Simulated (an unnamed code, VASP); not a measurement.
# Cross-check of CaF2 (Fluorite) between VASP and the unnamed code, part 2 of 3

Wanted: the spread between two codes on one cell, functional and k mesh. The cell is taken from a series of VASP runs on this material, whose earlier steps may have relaxed, scaled or displaced it; both programs get it as it stands.

VASP 6.6.1 and the unnamed code.

So far: Set-up; the unnamed code: zone-centre phonons, PBE.

## 3. VASP: zone-centre phonons, PBE

Level of this step: PBE; plane waves and PAW (Ca_sv, F) (VASP).

The same cell, functional and mesh now go to VASP, with its own data sets and cutoff.

Lines of VASP's logs that name or quote its potential files are left out.

Contents of INCAR:

```
SYSTEM = CaF2
PREC = Accurate
ENCUT = 520
EDIFF = 1E-08
NELM = 100
ISMEAR = 0
SIGMA = 0.03
LREAL = .FALSE.
ALGO = Normal
GGA = PE
NBANDS = 18
LORBIT = 11
LWAVE = .FALSE.
LCHARG = .FALSE.
KPAR = 2
IBRION = 8
LEPSILON = .TRUE.
ISIF = 2
```

Contents of POSCAR:

```
CaF2
1.0
    0.0000000000      2.7569535831      2.7569535831
    2.7569535831      0.0000000000      2.7569535831
    2.7569535831      2.7569535831      0.0000000000
Ca F
1 2
Direct
    0.0000000000      0.0000000000      0.0000000000
    0.7500000000      0.7500000000      0.7500000000
    0.2500000000      0.2500000000      0.2500000000
```

Contents of KPOINTS:

```
Automatic mesh
0
Gamma
8 8 8
0 0 0
```

PAW data sets: Ca_sv and F (PBE family, release 64).

Started as:

```console
$ mpirun -np 2 vasp_std
```

Output:

```text
[banner, memory and clock lines left out]
running    2 mpi-ranks, on    1 nodes
 distrk:  each k-point on    1 cores,    2 groups
 distr:  one band on    1 cores,    1 groups

 POSCAR found type information on POSCAR CaF
 POSCAR found :  2 types and       3 ions
 LDA part: xc-table for (Slater+PW92), standard interpolation
 POSCAR, INCAR and KPOINTS ok, starting setup
 FFT: planning ... GRIDC
 FFT: planning ... GRID_SOFT
 FFT: planning ... GRID
 WAVECAR not read
 entering main loop
       N       E                     dE             d eps       ncg     rms          rms(c)
DAV:   1     0.218351054619E+03    0.21835E+03   -0.13536E+04  1044   0.134E+03
DAV:   2    -0.774760462043E+01   -0.22610E+03   -0.22068E+03  1238   0.364E+02
DAV:   3    -0.182901662340E+02   -0.10543E+02   -0.10502E+02  1166   0.847E+01
DAV:   4    -0.186489283139E+02   -0.35876E+00   -0.35846E+00  1710   0.119E+01
DAV:   5    -0.186511076745E+02   -0.21794E-02   -0.21793E-02  1184   0.110E+00    0.803E+00
DAV:   6    -0.173144192790E+02    0.13367E+01   -0.61845E+00  1088   0.169E+01    0.309E+00
DAV:   7    -0.173167464569E+02   -0.23272E-02   -0.15144E-01  1262   0.359E+00    0.171E+00
DAV:   8    -0.173360824657E+02   -0.19336E-01   -0.39383E-02  1232   0.217E+00    0.187E-01
DAV:   9    -0.173396921106E+02   -0.36096E-02   -0.83017E-03  1338   0.646E-01    0.141E-01
DAV:  10    -0.173404272011E+02   -0.73509E-03   -0.15449E-03  1110   0.320E-01    0.159E-02
DAV:  11    -0.173404465022E+02   -0.19301E-04   -0.54581E-05  1416   0.648E-02    0.104E-02
DAV:  12    -0.173404528936E+02   -0.63914E-05   -0.15071E-05  1288   0.358E-02    0.443E-03
DAV:  13    -0.173404527403E+02    0.15328E-06   -0.44149E-06  1344   0.172E-02    0.467E-03
DAV:  14    -0.173404523186E+02    0.42170E-06   -0.20419E-06  1102   0.104E-02    0.473E-04
DAV:  15    -0.173404523312E+02   -0.12604E-07   -0.33099E-08  1232   0.188E-03    0.262E-04
DAV:  16    -0.173404523156E+02    0.15637E-07   -0.23226E-09   928   0.430E-04    0.363E-05
DAV:  17    -0.173404523164E+02   -0.82446E-09   -0.70031E-10   562   0.189E-04
   1 F= -.17340452E+02 E0= -.17340452E+02  d E =-.556507E-15
 Linear response reoptimize wavefunctions to high precision
DAV:   1    -0.173404523180E+02   -0.16294E-08   -0.27058E-10   640   0.954E-05
DAV:   2    -0.173404523180E+02   -0.18190E-11   -0.12229E-10   552   0.518E-05
 Linear response G [H, r] |phi>, progress :
  Direction:   1
       N       E                     dE             d eps       ncg     rms
RMM:   1    -0.810801156715E+02   -0.81080E+02    0.55262E+02  1906   0.153E+02
RMM:   2    -0.818980300905E+02   -0.81791E+00   -0.11980E+01  1711   0.288E+01
RMM:   3    -0.825305552751E+02   -0.63253E+00   -0.36557E+00  2174   0.837E+00
RMM:   4    -0.826838530043E+02   -0.15330E+00   -0.75893E-01  2451   0.312E+00
RMM:   5    -0.827148418986E+02   -0.30989E-01   -0.13810E-01  2407   0.118E+00
RMM:   6    -0.827197043585E+02   -0.48625E-02   -0.31827E-02  2435   0.532E-01
RMM:   7    -0.827209063901E+02   -0.12020E-02   -0.64023E-03  2445   0.241E-01
RMM:   8    -0.827211876453E+02   -0.28126E-03   -0.15659E-02  2414   0.112E-01
RMM:   9    -0.827212157362E+02   -0.28091E-04    0.31790E-03  2387   0.529E-02
RMM:  10    -0.827212345392E+02   -0.18803E-04   -0.65467E-03  2407   0.268E-02
RMM:  11    -0.827212394072E+02   -0.48680E-05    0.21195E-04  2408   0.128E-02
RMM:  12    -0.827212488268E+02   -0.94196E-05    0.21189E-03  2356   0.672E-03
RMM:  13    -0.827212425359E+02    0.62909E-05    0.33468E-03  2278   0.344E-03
RMM:  14    -0.827212431666E+02   -0.63069E-06    0.81084E-04  2168   0.191E-03
RMM:  15    -0.827212413111E+02    0.18555E-05    0.64458E-04  2039   0.112E-03
RMM:  16    -0.827212415750E+02   -0.26389E-06    0.24834E-04  1814   0.735E-04
RMM:  17    -0.827212414418E+02    0.13318E-06    0.22118E-04  1670   0.536E-04
RMM:  18    -0.827212415117E+02   -0.69926E-07    0.16852E-04  1546   0.441E-04
RMM:  19    -0.827212413735E+02    0.13823E-06    0.14613E-04  1447   0.393E-04
RMM:  20    -0.827212415582E+02   -0.18476E-06    0.14963E-04  1315   0.369E-04
RMM:  21    -0.827212413954E+02    0.16284E-06    0.10528E-04  1192   0.359E-04
RMM:  22    -0.827212415113E+02   -0.11592E-06    0.11868E-04  1118   0.356E-04
RMM:  23    -0.827212414287E+02    0.82657E-07    0.10058E-04  1071   0.354E-04
 Linear response G [H, r] |phi>, progress :
  Direction:   2
       N       E                     dE             d eps       ncg     rms
RMM:   1    -0.805025982952E+02   -0.80503E+02    0.57312E+02  1896   0.152E+02
RMM:   2    -0.810170893750E+02   -0.51449E+00   -0.12317E+01  1716   0.287E+01
RMM:   3    -0.816191292726E+02   -0.60204E+00   -0.34697E+00  2170   0.809E+00
RMM:   4    -0.817680837031E+02   -0.14895E+00   -0.69665E-01  2429   0.302E+00
RMM:   5    -0.817986783196E+02   -0.30595E-01   -0.13177E-01  2378   0.117E+00
RMM:   6    -0.818034587486E+02   -0.47804E-02   -0.30109E-02  2400   0.530E-01
[...]
RMM:   3    -0.147753859085E+00    0.52693E-02   -0.85930E-03  3784   0.700E-01    0.345E-01
RMM:   4    -0.152781623726E+00   -0.50278E-02   -0.48278E-03  4093   0.559E-01    0.110E-01
RMM:   5    -0.157361288090E+00   -0.45797E-02   -0.21860E-03  4331   0.262E-01    0.239E-02
RMM:   6    -0.158073976693E+00   -0.71269E-03   -0.50724E-04  4627   0.990E-02    0.113E-02
[...]
change of polarisation eV/A/(eV/A) component  2 :     0.000     0.290    -0.002
 dielectric tensor                  component  2 :     0.002     2.254    -0.009
 Linear response to external field, progress :
  Direction:   3
       N       E                     dE             d eps       ncg     rms          rms(c)
RMM:   1    -0.150118850247E+00   -0.15012E+00   -0.21709E-01  4524   0.365E+00
RMM:   2    -0.153002778181E+00   -0.28839E-02   -0.24196E-02  3909   0.794E-01    0.682E-01
RMM:   3    -0.147748968174E+00    0.52538E-02   -0.86976E-03  3811   0.702E-01    0.345E-01
RMM:   4    -0.152778388562E+00   -0.50294E-02   -0.48667E-03  4117   0.560E-01    0.110E-01
RMM:   5    -0.157358730491E+00   -0.45803E-02   -0.22054E-03  4367   0.264E-01    0.240E-02
RMM:   6    -0.158073741378E+00   -0.71501E-03   -0.51274E-04  4663   0.100E-01    0.113E-02
RMM:   7    -0.158263245145E+00   -0.18950E-03   -0.98554E-05  4634   0.432E-02    0.390E-03
RMM:   8    -0.158257668252E+00    0.55769E-05   -0.35207E-05  4808   0.198E-02    0.222E-03
RMM:   9    -0.158263357432E+00   -0.56892E-05   -0.69402E-06  4962   0.903E-03    0.245E-03
RMM:  10    -0.158254482638E+00    0.88748E-05   -0.48068E-06  4709   0.500E-03    0.522E-03
RMM:  11    -0.158267741219E+00   -0.13259E-04   -0.10150E-06  4369   0.376E-03    0.101E-03
RMM:  12    -0.158273297004E+00   -0.55558E-05   -0.43241E-07  4862   0.186E-03    0.535E-04
RMM:  13    -0.158274612262E+00   -0.13153E-05   -0.38081E-07  4787   0.700E-04    0.617E-04
RMM:  14    -0.158276831099E+00   -0.22188E-05   -0.18967E-08  4353   0.455E-04    0.631E-04
RMM:  15    -0.158276101877E+00    0.72922E-06   -0.86831E-08  4568   0.237E-04    0.382E-04
RMM:  16    -0.158275545971E+00    0.55591E-06    0.53702E-08  4306   0.136E-04    0.207E-04
RMM:  17    -0.158275026752E+00    0.51922E-06   -0.20187E-08  3952   0.106E-04    0.591E-05
RMM:  18    -0.158274818579E+00    0.20817E-06    0.16605E-08  3307   0.671E-05    0.311E-06
 change of polarisation eV/A/(eV/A) component  3 :    -0.000    -0.001     0.290
 dielectric tensor                  component  3 :    -0.002    -0.004     2.254
 Linear response DOF=           2
 Linear response progress:
  Degree of freedom:   1/  2
       N       E                     dE             d eps       ncg     rms          rms(c)
RMM:   1    -0.453329305290E+00   -0.45333E+00    0.11624E-01  2486   0.940E+00
RMM:   2    -0.413448543258E+00    0.39881E-01   -0.45291E-02  3285   0.194E+00    0.209E-01
RMM:   3    -0.414496277855E+00   -0.10477E-02   -0.20055E-02  4245   0.591E-01    0.151E-01
RMM:   4    -0.415295034290E+00   -0.79876E-03   -0.40419E-03  4708   0.256E-01    0.878E-02
RMM:   5    -0.415432928802E+00   -0.13789E-03   -0.45034E-04  4405   0.123E-01    0.231E-02
RMM:   6    -0.415490391921E+00   -0.57463E-04   -0.24175E-04  4782   0.583E-02    0.149E-02
RMM:   7    -0.415502043455E+00   -0.11652E-04   -0.34902E-05  4967   0.246E-02    0.100E-02
RMM:   8    -0.415501216255E+00    0.82720E-06   -0.13978E-05  4763   0.134E-02    0.308E-03
RMM:   9    -0.415497851561E+00    0.33647E-05   -0.65837E-06  4942   0.768E-03    0.650E-04
RMM:  10    -0.415498198965E+00   -0.34740E-06   -0.53878E-06  5134   0.449E-03    0.590E-04
RMM:  11    -0.415498166028E+00    0.32936E-07   -0.55783E-06  4717   0.314E-03    0.303E-04
RMM:  12    -0.415498164922E+00    0.11060E-08   -0.32340E-06  4946   0.215E-03    0.573E-05
RMM:  13    -0.415498360200E+00   -0.19528E-06   -0.19796E-06  5284   0.151E-03    0.616E-05
RMM:  14    -0.415498195840E+00    0.16436E-06   -0.15571E-06  4980   0.113E-03    0.112E-04
RMM:  15    -0.415498631346E+00   -0.43551E-06   -0.13032E-06  4618   0.894E-04    0.824E-05
RMM:  16    -0.415498900688E+00   -0.26934E-06   -0.83018E-07  4729   0.691E-04    0.658E-05
RMM:  17    -0.415499072975E+00   -0.17229E-06   -0.60225E-07  4785   0.544E-04    0.561E-05
RMM:  18    -0.415499262946E+00   -0.18997E-06   -0.38419E-07  4554   0.440E-04    0.435E-05
RMM:  19    -0.415499613793E+00   -0.35085E-06   -0.24332E-07  4209   0.381E-04    0.128E-05
RMM:  20    -0.415499618405E+00   -0.46118E-08   -0.13851E-07  4780   0.286E-04    0.801E-06
RMM:  21    -0.415499632317E+00   -0.13912E-07   -0.10054E-07  4914   0.229E-04    0.735E-06
RMM:  22    -0.415499661718E+00   -0.29401E-07   -0.81264E-08  4442   0.186E-04    0.745E-06
RMM:  23    -0.415499690066E+00   -0.28348E-07   -0.61052E-08  4314   0.153E-04    0.757E-06
 first order change of Fermi-energy   0.12338E-04
 force on displaced ion       1 direction 1 :  -3.946   0.000   0.000
 Born effective charge ion    1 direction 1 :   2.360   0.000   0.000
 Linear response progress:
  Degree of freedom:   2/  2
       N       E                     dE             d eps       ncg     rms          rms(c)
RMM:   1    -0.542998577132E+00   -0.54300E+00    0.56172E-01  6600   0.450E+00
RMM:   2    -0.533043258533E+00    0.99553E-02   -0.16817E-02  5668   0.957E-01    0.885E-02
RMM:   3    -0.534534277606E+00   -0.14910E-02   -0.14379E-03  6815   0.208E-01    0.468E-02
RMM:   4    -0.536463491096E+00   -0.19292E-02   -0.62530E-04  6575   0.136E-01    0.118E-02
RMM:   5    -0.536668694829E+00   -0.20520E-03   -0.22951E-04  7908   0.538E-02    0.458E-03
RMM:   6    -0.536620427536E+00    0.48267E-04   -0.38480E-05  8115   0.218E-02    0.159E-03
RMM:   7    -0.536613105210E+00    0.73223E-05   -0.66377E-06  8218   0.901E-03    0.551E-04
RMM:   8    -0.536608101366E+00    0.50038E-05   -0.13968E-06  8366   0.398E-03    0.134E-04
RMM:   9    -0.536608242100E+00   -0.14073E-06   -0.14881E-07  8552   0.177E-03    0.738E-05
RMM:  10    -0.536609091050E+00   -0.84895E-06   -0.93476E-07  8573   0.834E-04    0.692E-05
RMM:  11    -0.536609423486E+00   -0.33244E-06    0.11751E-06  8597   0.415E-04    0.272E-05
RMM:  12    -0.536609199036E+00    0.22445E-06    0.62664E-07  8701   0.214E-04    0.758E-06
RMM:  13    -0.536609162863E+00    0.36173E-07    0.20365E-07  8784   0.105E-04    0.856E-06
RMM:  14    -0.536609207556E+00   -0.44693E-07    0.10725E-07  8871   0.530E-05    0.628E-06
RMM:  15    -0.536609241715E+00   -0.34159E-07    0.56918E-08  8683   0.274E-05    0.201E-06
RMM:  16    -0.536609239144E+00    0.25713E-08    0.29801E-08  8794   0.137E-05    0.202E-06
 first order change of Fermi-energy   0.70704E-04
 force on displaced ion       2 direction 1 :  -4.281  -0.000  -0.000
 Born effective charge ion    2 direction 1 :  -1.181   0.000   0.000
 Born effective charges drift removed
 Linear response finished
```

Hardware: 2 MPI ranks of Intel Xeon Platinum 8488C (Sapphire Rapids), shared host.

OUTCAR, selected parts (step 3):

```text
ion  position               nearest neighbor table
   1  0.000  0.000  0.000-   2 2.39   3 2.39   2 2.39   2 2.39   2 2.39   3 2.39   3 2.39   3 2.39

  LATTYP: Found a face centered cubic cell.
 ALAT       =     5.5139071662

 Subroutine GETGRP returns: Found 48 space group operations
 (whereof 48 operations were pure point group operations)

The static configuration has the point symmetry O_h .

 Found     29 irreducible k-points:

   k-points           NKPTS =     29   k-points in BZ     NKDIM =     29   number of bands    NBANDS=     18

   dimension x,y,z NGX =    30 NGY =   30 NGZ =   30
   dimension x,y,z NGXF=    60 NGYF=   60 NGZF=   60

   ENCUT  =  520.0 eV  38.22 Ry    6.18 a.u.   7.25  7.25  7.25*2*pi/ulx,y,z

   NELECT =      24.0000    total number of electrons

 k-points in reciprocal lattice and weights: Automatic mesh
   0.00000000  0.00000000  0.00000000       0.002
   0.12500000  0.00000000  0.00000000       0.016
   0.25000000  0.00000000  0.00000000       0.016
   0.37500000  0.00000000  0.00000000       0.016
   0.50000000  0.00000000  0.00000000       0.008
   0.12500000  0.12500000  0.00000000       0.012
   0.25000000  0.12500000  0.00000000       0.047
   0.37500000  0.12500000  0.00000000       0.047
   0.50000000  0.12500000  0.00000000       0.047
[...]
-0.37500000  0.50000000  0.12500000       0.023
  -0.25000000  0.50000000  0.25000000       0.012

 average (electrostatic) potential at core
       1 -46.1340       2 -76.9623       3 -76.9623

  Total        0.0210386      0.0210386      0.0210386      0.0000000     -0.0000000      0.0000000
  in kB        0.8042833      0.8042833      0.8042833      0.0000000     -0.0000000      0.0000000
  external PRESSURE =       0.8042833 kB  Pullay stress =       0.0000000 kB

  energy-cutoff  :      520.00
  volume of cell :       41.91
      direct lattice vectors                 reciprocal lattice vectors
     0.000000000  2.756953583  2.756953583    -0.181359600  0.181359600  0.181359600
     2.756953583  0.000000000  2.756953583     0.181359600 -0.181359600  0.181359600
     2.756953583  2.756953583  0.000000000     0.181359600  0.181359600 -0.181359600

 POSITION                                       TOTAL-FORCE (eV/Angst)
 -----------------------------------------------------------------------------------
      0.00000      0.00000      0.00000         0.000000      0.000000      0.000000
      4.13543      4.13543      4.13543        -0.000000     -0.000000     -0.000000
      1.37848      1.37848      1.37848         0.000000      0.000000      0.000000
 -----------------------------------------------------------------------------------
    total drift:                                0.000000     -0.000000      0.000000

 MACROSCOPIC STATIC DIELECTRIC TENSOR (including local field effects in DFT)
 ------------------------------------------------------
           2.253705    -0.000000     0.000000
          -0.000000     2.253705     0.000000
           0.000000    -0.000000     2.253705
 ------------------------------------------------------

 PIEZOELECTRIC TENSOR (including local field effects)  for field in x, y, z        (C/m^2)
          XX          YY          ZZ          XY          YZ          ZX
  --------------------------------------------------------------------------------
  x     0.00000     0.00000     0.00000     0.00000     0.00000     0.00000
  y     0.00000     0.00000     0.00000     0.00000     0.00000     0.00000
  z     0.00000     0.00000     0.00000     0.00000     0.00000     0.00000

 BORN EFFECTIVE CHARGES (including local field effects) (in |e|, cummulative output)
 ---------------------------------------------------------------------------------
 ion    1
    1     2.36056     0.00000     0.00000
    2    -0.00000     2.36056     0.00000
    3     0.00000     0.00000     2.36056
 ion    2
    1    -1.18028     0.00000     0.00000
    2     0.00000    -1.18028     0.00000
    3     0.00000     0.00000    -1.18028
 ion    3
    1    -1.18028     0.00000     0.00000
    2     0.00000    -1.18028     0.00000
    3     0.00000     0.00000    -1.18028

 Eigenvectors and eigenvalues of the dynamical matrix
 ----------------------------------------------------

   1 f  =    9.211988 THz    57.880628 2PiTHz  307.278848 cm-1    38.097705 meV
             X         Y         Z           dx          dy          dz
      0.000000  0.000000  0.000000    -0.000000   -0.000000   -0.000000
      4.135430  4.135430  4.135430    -0.446495   -0.547152   -0.035598
      1.378477  1.378477  1.378477     0.446495    0.547152    0.035598

   2 f  =    9.211988 THz    57.880628 2PiTHz  307.278848 cm-1    38.097705 meV
             X         Y         Z           dx          dy          dz
      0.000000  0.000000  0.000000     0.000000    0.000000    0.000000
      4.135430  4.135430  4.135430     0.035193    0.017216   -0.706021
      1.378477  1.378477  1.378477    -0.035193   -0.017216    0.706021

   3 f  =    9.211988 THz    57.880628 2PiTHz  307.278848 cm-1    38.097705 meV
             X         Y         Z           dx          dy          dz
      0.000000  0.000000  0.000000     0.000000    0.000000    0.000000
      4.135430  4.135430  4.135430     0.547178   -0.447581    0.016361
      1.378477  1.378477  1.378477    -0.547178    0.447581   -0.016361

   4 f  =    7.024036 THz    44.133318 2PiTHz  234.296611 cm-1    29.049064 meV
             X         Y         Z           dx          dy          dz
      0.000000  0.000000  0.000000     0.404563   -0.567765   -0.040858
      4.135430  4.135430  4.135430    -0.293197    0.411473    0.029611
      1.378477  1.378477  1.378477    -0.293197    0.411473    0.029611

   5 f  =    7.024036 THz    44.133318 2PiTHz  234.296611 cm-1    29.049064 meV
             X         Y         Z           dx          dy          dz
      0.000000  0.000000  0.000000     0.547522    0.374417    0.218469
      4.135430  4.135430  4.135430    -0.396803   -0.271349   -0.158330
      1.378477  1.378477  1.378477    -0.396803   -0.271349   -0.158330

   6 f  =    7.024036 THz    44.133318 2PiTHz  234.296611 cm-1    29.049064 meV
             X         Y         Z           dx          dy          dz
      0.000000  0.000000  0.000000    -0.155711   -0.158595    0.662042
      4.135430  4.135430  4.135430     0.112848    0.114938   -0.479798
      1.378477  1.378477  1.378477     0.112848    0.114938   -0.479798

   7 f/i=    0.007242 THz     0.045505 2PiTHz    0.241581 cm-1     0.029952 meV
             X         Y         Z           dx          dy          dz
      0.000000  0.000000  0.000000    -0.312557   -0.641410    0.056600
      4.135430  4.135430  4.135430    -0.215638   -0.442520    0.039049
      1.378477  1.378477  1.378477    -0.215638   -0.442520    0.039049

   8 f/i=    0.007242 THz     0.045505 2PiTHz    0.241581 cm-1     0.029952 meV
             X         Y         Z           dx          dy          dz
      0.000000  0.000000  0.000000     0.550206   -0.298725   -0.346900
      4.135430  4.135430  4.135430     0.379596   -0.206095   -0.239332
      1.378477  1.378477  1.378477     0.379596   -0.206095   -0.239332

   9 f/i=    0.007242 THz     0.045505 2PiTHz    0.241581 cm-1     0.029952 meV
             X         Y         Z           dx          dy          dz
      0.000000  0.000000  0.000000    -0.334491    0.107977   -0.623506
      4.135430  4.135430  4.135430    -0.230771    0.074495   -0.430167
      1.378477  1.378477  1.378477    -0.230771    0.074495   -0.430167

 MACROSCOPIC STATIC DIELECTRIC TENSOR IONIC CONTRIBUTION
 ------------------------------------------------------
           6.105862    -0.000000     0.000000
          -0.000000     6.105862     0.000000
           0.000000     0.000000     6.105862
 ------------------------------------------------------

 ELASTIC MODULI CONTR FROM IONIC RELAXATION (kBar)
 Direction    XX          YY          ZZ          XY          YZ          ZX
 --------------------------------------------------------------------------------
 XX          -0.0000      0.0000     -0.0000      0.0000     -0.0000      0.0000
 YY           0.0000     -0.0000      0.0000      0.0000     -0.0000     -0.0000
 ZZ          -0.0000      0.0000     -0.0000     -0.0000     -0.0000      0.0000
 XY           0.0000      0.0000     -0.0000    -52.4021      0.0000     -0.0000
 YZ          -0.0000     -0.0000     -0.0000      0.0000    -52.4021      0.0000
 ZX           0.0000     -0.0000      0.0000     -0.0000      0.0000    -52.4021
 --------------------------------------------------------------------------------

 PIEZOELECTRIC TENSOR IONIC CONTR  for field in x, y, z        (C/m^2)
          XX          YY          ZZ          XY          YZ          ZX
  --------------------------------------------------------------------------------
  x    -0.00000    -0.00000    -0.00000    -0.00000    -0.00000     0.00000
  y    -0.00000     0.00000    -0.00000     0.00000    -0.00000     0.00000
  z     0.00000     0.00000    -0.00000    -0.00000     0.00000    -0.00000
```

(Part 2 of 3 ends here.)

[Lines on the potential files, build, host, timing and source positions are cut from VASP's logs without a mark.]

[Logs are printed without paths, hosts, clocks, repeated set-up lines and the standing remarks that a program may print on its own settings, such as how far it seeks lower states.]

[Hosts, paths, dates, database ids (printed as entryN), source tags and the programs' standing remarks are cut or masked in the printed files.]
